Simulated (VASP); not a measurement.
# LiBH4 (F-43m) in VASP: single point with LDA

Aim: the single point of LiBH4 with LDA.

Program: VASP 6.6.1. These are calculated values, not measurements. Logs are shortened: lines on timing, memory, paths and dates and some standing lists are left out, and cuts for length are marked.

### 1 The crystal as given

It takes space group F-43m (No. 216, cubic). Conventional cell: a = 5.711 Å, b = 5.711 Å, c = 5.711 Å, α = 90.00°, β = 90.00°, γ = 90.00°. Around Li (site symmetry -43m) lie 12 H at 2.37 Å. B (site symmetry -43m) is surrounded by 4 H at 1.22 Å. Around H (site symmetry 3m) lie 1 B at 1.22 Å.

The cell comes from a database or a generator and needn't be the stable form of this composition.

### 2 Single point, LDA

The input, INCAR:

```
  ALGO = Normal
  EDIFF = 1E-6
  ENCUT = 520
  GGA = CA
  ISIF = 2
  ISMEAR = 0
  LASPH = T
  LCHARG = F
  LREAL = F
  LUSENCCL = F
  LWAVE = F
  NBANDS = 14
  NELM = 60
  PREC = Accurate
  SIGMA = 0.01
```

The input, KPOINTS:

```
k-points
0
Gamma
  3 3 3
```

The input, POSCAR:

```
LiBH4
1.0
    0.0000000000      2.8553190000      2.8553190000
    2.8553190000      0.0000000000      2.8553190000
    2.8553190000      2.8553190000      0.0000000000
Li B H
1 1 4
Direct
    0.0000000000      0.0000000000      0.0000000000
    0.5000000000      0.5000000000      0.5000000000
    0.3767866700      0.3767866700      0.3767866700
    0.8696400000      0.3767866700      0.3767866700
    0.3767866700      0.3767866700      0.8696400000
    0.3767866700      0.8696400000      0.3767866700
```

Potentials or basis: VASP PAW LDA potentials, release 64 (Li_sv, B, H).

Started as:

```console
$ cat potpaw_LDA.64/Li_sv/POTCAR potpaw_LDA.64/B/POTCAR potpaw_LDA.64/H/POTCAR > POTCAR
$ mpirun -np 1 vasp_std > vasp.out
```

OUTCAR:

```text
EDIFF = 1E-6
   ENCUT = 520
   GGA = CA
   ISIF = 2
   ISMEAR = 0
   LASPH = T
   LREAL = F
   NELM = 60
   PREC = Accurate

 ion  position               nearest neighbor table
   1  0.000  0.000  0.000-
   2  0.500  0.500  0.500-   3 1.22   4 1.22   5 1.22   6 1.22
   3  0.377  0.377  0.377-   2 1.22
   4  0.870  0.377  0.377-   2 1.22
   5  0.377  0.377  0.870-   2 1.22
   6  0.377  0.870  0.377-   2 1.22

  LATTYP: Found a face centered cubic cell.
 ALAT       =     5.7106380000

  Lattice vectors:

 A1 = (   0.0000000000,   2.8553190000,   2.8553190000)
 A2 = (   2.8553190000,   0.0000000000,   2.8553190000)
 A3 = (   2.8553190000,   2.8553190000,   0.0000000000)

Analysis of symmetry for initial positions (statically):
=====================================================================
 Subroutine PRICEL returns:
 Original cell was already a primitive cell.

 Routine SETGRP: Setting up the symmetry group for a
 face centered cubic supercell.

 Subroutine GETGRP returns: Found 24 space group operations
 (whereof 24 operations were pure point group operations)
 out of a pool of 48 trial point group operations.

The static configuration has the point symmetry T_d .

Analysis of symmetry for dynamics (positions and initial velocities):
=====================================================================
 Subroutine PRICEL returns:
 Original cell was already a primitive cell.

 Routine SETGRP: Setting up the symmetry group for a
 face centered cubic supercell.

 Subroutine GETGRP returns: Found 24 space group operations
 (whereof 24 operations were pure point group operations)
 out of a pool of 48 trial point group operations.

The dynamic configuration has the point symmetry T_d .

 Subroutine INISYM returns: Found 24 space group operations
 (whereof 24 operations are pure point group operations),
 and found     1 'primitive' translations

----------------------------------------------------------------------------------------

                                     Primitive cell

  volume of cell :      46.5580

  direct lattice vectors                    reciprocal lattice vectors
     0.000000000  2.855319000  2.855319000    -0.175111783  0.175111783  0.175111783
[... 88 lines left out ...]
   ISMEAR =     0;   SIGMA  =   0.01  broadening in eV -4-tet -1-fermi 0-gaus
   EFERMI_NEDOS =   21; number of points for ismear=-14 and -15
   IALGO  =     38    algorithm
   IMIX   =      4    mixing-type and parameters
     AMIX     =   0.40;   BMIX     =  1.00
     AMIX_MAG =   1.60;   BMIX_MAG =  1.00
  volume/ion in A,a.u.               =       7.76        52.36
  Fermi-wavevector in a.u.,A,eV,Ry     =   0.980416  1.852717 13.078120  0.961215
  Thomas-Fermi vector in A             =   2.111344
   LORBIT       =      0    0 simple, 1 ext, 2 COOP (PROOUT), +10 PAW based schemes
   GGA     = CA    functional components
   LHFCALC =     F    Hartree Fock is set to
   AEXX    =    0.0000 exact exchange contribution
   IVDW    =     0    specifies the selected vdW correction
   LEPSILON=     F    determine dielectric tensor
   LRPA    =     F    only Hartree local field effects (RPA)
 non-spin polarized calculation
 Gauss-broadening in eV      SIGMA  =   0.01
  energy-cutoff  :      520.00
  volume of cell :       46.56
 maximum number of plane-waves:      1272
 NGX is ok and might be reduce to    30
   NGX = 15   NGY = 15   NGZ = 15

 number of electron      10.0000000 magnetization

 number of electron       9.9999991 magnetization

 Free energy of the ion-electron system (eV)
  ---------------------------------------------------
  ext. energy  EPLUGINS =         0.00000000
  ---------------------------------------------------
  free energy    TOTEN  =       -25.01861836 eV

  energy without entropy =      -25.01861836  energy(sigma->0) =      -25.01861836

 E-fermi :  -1.9468     XC(G=0):  -8.4218

 val. band max:       -2.1300561872   @ k =   0.0000   0.0000   0.0000
 cond. band min:       4.0630625750   @ k =   0.3333   0.0000   0.0000
 fundamental gap:      6.1931187622
 Fermi energy:        -1.9467999841

 k-point     1 :       0.0000    0.0000    0.0000
  band No.  band energies     occupation
      1     -45.4872      2.00000
      2      -9.9122      2.00000
      3      -2.1301      2.00000
      4      -2.1301      2.00000
      5      -2.1301      2.00000
      6       4.9934      0.00000
      7       6.5262      0.00000
      8       6.5262      0.00000
      9       6.5262      0.00000
     10       8.4373      0.00000
     11      10.0125      0.00000
     12      10.0125      0.00000
     13      10.0125      0.00000
     14      12.0403      0.00000
[... 37 lines left out ...]
      1     -45.4864      2.00000
      2      -8.1400      2.00000
      3      -5.3539      2.00000
      4      -3.5868      2.00000
      5      -2.7637      2.00000
      6       4.5754      0.00000
      7       5.9422      0.00000
      8       7.4621      0.00000
      9       7.4764      0.00000
     10       9.5094      0.00000
     11      10.3311      0.00000
     12      12.1444      0.00000
     13      14.8272      0.00000
     14      16.4847      0.00000

------------------------ aborting loop because EDIFF is reached ----------------------------------------

  FORCE on cell =-STRESS in cart. coord.  units (eV):
  Direction    XX          YY          ZZ          XY          YZ          ZX
  --------------------------------------------------------------------------------------
  -------------------------------------------------------------------------------------
  Total       -0.4850674     -0.4850674     -0.4850674      0.0000000      0.0000000     -0.0000000
  in kB      -16.6923977    -16.6923977    -16.6923977      0.0000000      0.0000000     -0.0000000
  external PRESSURE =     -16.6923977 kB  Pullay stress =       0.0000000 kB

 VOLUME and BASIS-vectors are now :
 -----------------------------------------------------------------------------
  energy-cutoff  :      520.00
  volume of cell :       46.56
      direct lattice vectors                 reciprocal lattice vectors
     0.000000000  2.855319000  2.855319000    -0.175111783  0.175111783  0.175111783
     2.855319000  0.000000000  2.855319000     0.175111783 -0.175111783  0.175111783
     2.855319000  2.855319000  0.000000000     0.175111783  0.175111783 -0.175111783

 POSITION                                       TOTAL-FORCE (eV/Angst)
 -----------------------------------------------------------------------------------
      0.00000      0.00000      0.00000         0.000000      0.000000      0.000000
      2.85532      2.85532      2.85532         0.000000      0.000000      0.000000
      2.15169      2.15169      2.15169        -0.059260     -0.059260     -0.059260
      2.15169      3.55895      3.55895        -0.059260      0.059260      0.059260
      3.55895      3.55895      2.15169         0.059260      0.059260     -0.059260
      3.55895      2.15169      3.55895         0.059260     -0.059260      0.059260
 -----------------------------------------------------------------------------------
    total drift:                               -0.000003     -0.000003     -0.000002

  FREE ENERGIE OF THE ION-ELECTRON SYSTEM (eV)
  ---------------------------------------------------
  free  energy   TOTEN  =       -25.0186183582 eV

  energy  without entropy=      -25.0186183582  energy(sigma->0) =      -25.01861836
```

OSZICAR:

```text
N       E                     dE             d eps       ncg     rms          rms(c)
DAV:   1     0.547282974962E+01    0.54728E+01   -0.39858E+03   112   0.643E+02
DAV:   2    -0.263356237795E+02   -0.31808E+02   -0.30534E+02   136   0.119E+02
DAV:   3    -0.278762297179E+02   -0.15406E+01   -0.15323E+01   170   0.232E+01
DAV:   4    -0.279174476412E+02   -0.41218E-01   -0.41214E-01   128   0.346E+00
DAV:   5    -0.279177451473E+02   -0.29751E-03   -0.29750E-03   170   0.275E-01    0.769E+00
DAV:   6    -0.255311153176E+02    0.23866E+01   -0.31413E+00   124   0.731E+00    0.375E+00
DAV:   7    -0.250480425884E+02    0.48307E+00   -0.10936E+00   142   0.436E+00    0.122E+00
DAV:   8    -0.250173335274E+02    0.30709E-01   -0.11427E-01   162   0.170E+00    0.198E-01
DAV:   9    -0.250185712088E+02   -0.12377E-02   -0.57954E-03   166   0.450E-01    0.872E-02
DAV:  10    -0.250186170420E+02   -0.45833E-04   -0.26135E-04   142   0.813E-02    0.158E-02
DAV:  11    -0.250186193368E+02   -0.22948E-05   -0.28608E-05   142   0.293E-02    0.813E-03
DAV:  12    -0.250186183305E+02    0.10063E-05   -0.42248E-06   148   0.115E-02    0.131E-03
DAV:  13    -0.250186183582E+02   -0.27699E-07   -0.29042E-07   104   0.309E-03
   1 F= -.25018618E+02 E0= -.25018618E+02  d E =-.888449-149
```

stdout:

```text
[vt-gpu-og-0:08913] opal_ifinit: socket() failed with errno=97
 Offloading initialized ...    1 GPUs detected
 POSCAR found type information on POSCAR LiB H
 POSCAR found :  3 types and       6 ions
 scaLAPACK will be used selectively (only on CPU)
 LDA part: xc-table for (Slater(with rela. corr.)+CA(PZ))
 , standard interpolation
 POSCAR, INCAR and KPOINTS ok, starting setup
 FFT: planning ... GRIDC
 FFT: planning ... GRID_SOFT
 FFT: planning ... GRID
 WAVECAR not read
 entering main loop
```

Wall time 9.3 s (1 × NVIDIA H100 80GB with 1 thread of Intel Xeon Platinum 8481C at 2.70GHz (Sapphire Rapids), shared host); peak memory 1.1 GiB.

What came out:

| Quantity | Value |
| --- | --- |
| Free energy | -25.0186 eV |
| Largest force | 0.103 eV/Å |
| Band gap on the k mesh | 6.19 eV, indirect (least direct gap 6.43 eV) |

Forces on the atoms (eV/Å):
```
Li   0.000  0.000  0.000
B    0.000  0.000  0.000
H   -0.059 -0.059 -0.059
H   -0.059  0.059  0.059
H    0.059  0.059 -0.059
H    0.059 -0.059  0.059
```

Levels at points of the mesh, in eV from the valence-band top:
```tsv
k point	band 3	band 4	band 5	band 6	band 7	band 8
(0.00, 0.00, 0.00)	0.00	0.00	0.00	7.12	8.66	8.66
```

Caveat: the k mesh is coarse (spacing up to 0.64 Å⁻¹), so the values aren't converged; the cutoff is under 1.25 times the usual one of these potentials, so pressure, stress and relaxed cells hold a basis-set (Pulay) error; an odd mesh through Γ misses points on the zone boundary, where band edges often lie.
